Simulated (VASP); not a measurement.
# CaPd5 in VASP: single point with PBEsol

Aim: the single point of CaPd5 with PBEsol.

Program: VASP 6.6.1. These are calculated values, not measurements. Logs are shortened: lines on timing, memory, paths and dates and some standing lists are left out, and cuts for length are marked.

## Step 1: The cell of the first run

The typed cell holds 6 atoms: a = 5.108 Å, b = 5.108 Å, c = 4.192 Å, α = 90.00°, β = 90.00°, γ = 60.00°.

## Step 2: Single point, PBEsol

INCAR

```
SYSTEM = CaPd5
  PREC = Accurate
  ENCUT = 520
  EDIFF = 1E-6
  ISMEAR = -1
  SIGMA = 0.1
  LREAL = .False.
  LASPH = .True.
  NELM = 60
  ALGO = Normal
  ISIF = 2
  LWAVE = .False.
  LCHARG = .True.
  GGA = PS
  LELF = .True.
  LVHAR = .True.
  NBANDS = 39
```

KPOINTS

```
Automatic mesh
0
Gamma
  8 8 8
  0 0 0
```

POSCAR

```
CaPd5
1.0
    2.5539390000      4.4235490000      0.0000000000
   -2.5539390000      4.4235490000      0.0000000000
    0.0000000000      0.0000000000      4.1918930000
Ca Pd
1 5
Direct
    0.0000000000      0.0000000000      0.0000000000
    0.5000000000      0.5000000000      0.5000000000
    0.5000000000      0.0000000000      0.5000000000
    0.0000000000      0.5000000000      0.5000000000
    0.3333000000      0.3334000000      0.0000000000
    0.6666000000      0.6667000000      0.0000000000
```

Potentials or basis: VASP PAW PBE potentials, release 64 (Ca_sv, Pd).

On the command line:

```console
$ cat potpaw_PBE.64/Ca_sv/POTCAR potpaw_PBE.64/Pd/POTCAR > POTCAR
$ mpirun -np 1 vasp_std > vasp.out
```

OUTCAR:

```text
SYSTEM = CaPd5
   PREC = Accurate
   ENCUT = 520
   EDIFF = 1E-6
   ISMEAR = -1
   LREAL = .False.
   LASPH = .True.
   NELM = 60
   ISIF = 2
   GGA = PS

 ion  position               nearest neighbor table
   1  0.000  0.000  0.000-   6 2.95   5 2.95   6 2.95   5 2.95   6 2.95   5 2.95   3 3.30   4 3.30
                             4 3.30   3 3.30   4 3.30   3 3.30   4 3.30   3 3.30   2 3.30   2 3.30
   2  0.500  0.500  0.500-   3 2.55   4 2.55   3 2.55   4 2.55   5 2.56   6 2.56   5 2.56   6 2.56
                             1 3.30   1 3.30   1 3.30   1 3.30
   3  0.500  0.000  0.500-   2 2.55   2 2.55   4 2.55   4 2.55   6 2.56   6 2.56   5 2.56   5 2.56
                             1 3.30   1 3.30   1 3.30   1 3.30
   4  0.000  0.500  0.500-   2 2.55   2 2.55   3 2.55   3 2.55   5 2.56   5 2.56   6 2.56   6 2.56
                             1 3.30   1 3.30   1 3.30   1 3.30
   5  0.333  0.333  0.000-   2 2.56   2 2.56   4 2.56   4 2.56   3 2.56   3 2.56   6 2.95   1 2.95
                             1 2.95   6 2.95   6 2.95   1 2.95
   6  0.667  0.667  0.000-   2 2.56   2 2.56   3 2.56   3 2.56   4 2.56   4 2.56   5 2.95   1 2.95
                             1 2.95   5 2.95   5 2.95   1 2.95

  LATTYP: Found a hexagonal cell.
 ALAT       =     5.1078753089
 C/A-ratio  =     0.8206725393

  Lattice vectors:

 A1 = (   2.5539390000,  -4.4235490000,   0.0000000000)
 A2 = (   2.5539390000,   4.4235490000,   0.0000000000)
 A3 = (   0.0000000000,   0.0000000000,   4.1918930000)

Analysis of symmetry for initial positions (statically):
=====================================================================
 Subroutine PRICEL returns:
 Original cell was already a primitive cell.

 Routine SETGRP: Setting up the symmetry group for a
 hexagonal supercell.

 Subroutine GETGRP returns: Found  4 space group operations
 (whereof  4 operations were pure point group operations)
 out of a pool of 24 trial point group operations.

The static configuration has the point symmetry C_2v.

Analysis of symmetry for dynamics (positions and initial velocities):
=====================================================================
 Subroutine PRICEL returns:
 Original cell was already a primitive cell.

 Routine SETGRP: Setting up the symmetry group for a
 hexagonal supercell.

 Subroutine GETGRP returns: Found  4 space group operations
 (whereof  4 operations were pure point group operations)
 out of a pool of 24 trial point group operations.

The dynamic configuration has the point symmetry C_2v.

 Subroutine INISYM returns: Found  4 space group operations
 (whereof  4 operations are pure point group operations),
 and found     1 'primitive' translations
[... 108 lines left out ...]
   NFREE  =      0    steps in history (QN), initial steepest desc. (CG)
   ISIF   =      2    stress and relaxation
   ISYM   =      2    0-nonsym 1-usesym 2-fastsym
   POTIM  = 0.5000    time-step for ionic-motion
   TEBEG  =    0.0;   TEEND  =   0.0 temperature during run
   PSTRESS=    0.0 pullay stress
   NELECT =      60.0000    total number of electrons
   NUPDOWN=      -1.0000    fix difference up-down
   EMIN   =  10.00;   EMAX   =-10.00  energy-range for DOS
   EFERMI =   0.00;   METHOD = LEGACY
   ISMEAR =    -1;   SIGMA  =   0.10  broadening in eV -4-tet -1-fermi 0-gaus
   EFERMI_NEDOS =   21; number of points for ismear=-14 and -15
   IALGO  =     38    algorithm
   IMIX   =      4    mixing-type and parameters
     AMIX     =   0.40;   BMIX     =  1.00
     AMIX_MAG =   1.60;   BMIX_MAG =  1.00
  volume/ion in A,a.u.               =      15.79       106.53
  Fermi-wavevector in a.u.,A,eV,Ry     =   1.405998  2.656951 26.896414  1.976831
  Thomas-Fermi vector in A             =   2.528403
   LORBIT       =      0    0 simple, 1 ext, 2 COOP (PROOUT), +10 PAW based schemes
   GGA     = PS    functional components
   LHFCALC =     F    Hartree Fock is set to
   AEXX    =    0.0000 exact exchange contribution
   IVDW    =     0    specifies the selected vdW correction
   LEPSILON=     F    determine dielectric tensor
   LRPA    =     F    only Hartree local field effects (RPA)
 non-spin polarized calculation
  energy-cutoff  :      520.00
  volume of cell :       94.72
 maximum number of plane-waves:      2607
 NGX is ok and might be reduce to    40
   NGX = 19   NGY = 19   NGZ = 15

 number of electron      60.0000016 magnetization

 Free energy of the ion-electron system (eV)
  ---------------------------------------------------
  ext. energy  EPLUGINS =         0.00000000
  ---------------------------------------------------
  free energy    TOTEN  =       -33.50559925 eV

  energy without entropy =      -33.36323279  energy(sigma->0) =      -33.43441602

 E-fermi :   8.8440     XC(G=0): -12.5874

 val. band max:        8.8428441774   @ k =   0.0000   0.0000   0.1250
 cond. band min:       8.8548539676   @ k =   0.2500   0.3750   0.3750
 fundamental gap:      0.0120097903
 Fermi energy:         8.8439709733

 k-point     1 :       0.0000    0.0000    0.0000
  band No.  band energies     occupation
      1     -30.9684      2.00000
      2     -12.1248      2.00000
      3     -12.1248      2.00000
      4     -12.1066      2.00000
      5       1.0933      2.00000
      6       2.5917      2.00000
[... 997 lines left out ...]
     38      14.4619      0.00000
     39      14.4768      0.00000

 [... further k-points ...]

------------------------ aborting loop because EDIFF is reached ----------------------------------------

  FORCE on cell =-STRESS in cart. coord.  units (eV):
  Direction    XX          YY          ZZ          XY          YZ          ZX
  --------------------------------------------------------------------------------------
  -------------------------------------------------------------------------------------
  Total        9.7992545      9.8010191     13.6187984      0.0000000      0.0000000      0.0000000
  in kB      165.7608906    165.7907408    230.3710096      0.0000000      0.0000000      0.0000000
  external PRESSURE =     187.3075470 kB  Pullay stress =       0.0000000 kB

 VOLUME and BASIS-vectors are now :
 -----------------------------------------------------------------------------
  energy-cutoff  :      520.00
  volume of cell :       94.72
      direct lattice vectors                 reciprocal lattice vectors
     2.553939000  4.423549000  0.000000000     0.195776015  0.113031414  0.000000000
    -2.553939000  4.423549000  0.000000000    -0.195776015  0.113031414  0.000000000
     0.000000000  0.000000000  4.191893000     0.000000000  0.000000000  0.238555707

 POSITION                                       TOTAL-FORCE (eV/Angst)
 -----------------------------------------------------------------------------------
      0.00000      0.00000      0.00000        -0.001156     -0.000000      0.000000
      0.00000      4.42355      2.09595         0.000329     -0.000000      0.000000
      1.27697      2.21177      2.09595        -0.001308      0.000945      0.000000
     -1.27697      2.21177      2.09595        -0.001308     -0.000945      0.000000
     -0.00026      2.94918      0.00000         0.001721     -0.001312      0.000000
     -0.00026      5.89792      0.00000         0.001721      0.001312      0.000000
 -----------------------------------------------------------------------------------
    total drift:                               -0.000002      0.000000     -0.000000

  FREE ENERGIE OF THE ION-ELECTRON SYSTEM (eV)
  ---------------------------------------------------
  free  energy   TOTEN  =       -33.5055992475 eV

  energy  without entropy=      -33.3632327853  energy(sigma->0) =      -33.43441602
```

Run time: 6.1 min. Hardware: 1 thread of AMD EPYC 7R13 (Zen 3), shared host; peak memory 0.41 GiB.

Results:

```yaml
Free_energy: -33.5056 eV
Pressure: 18.7 GPa
Band_gap_on_the_k_mesh: zero (bands 30 and 31 overlap by 0.88 eV)
```

Forces in eV/Å, atoms in the order of the input:
```
Ca  -0.001  0.000  0.000
Pd   0.000  0.000  0.000
Pd  -0.001  0.001  0.000
Pd  -0.001 -0.001  0.000
Pd   0.002 -0.001  0.000
Pd   0.002  0.001  0.000
```

Caveat: the stress differs along the axes, from 17 to 23 GPa; the PAW data sets were made with another functional, which shifts forces and pressure a little.
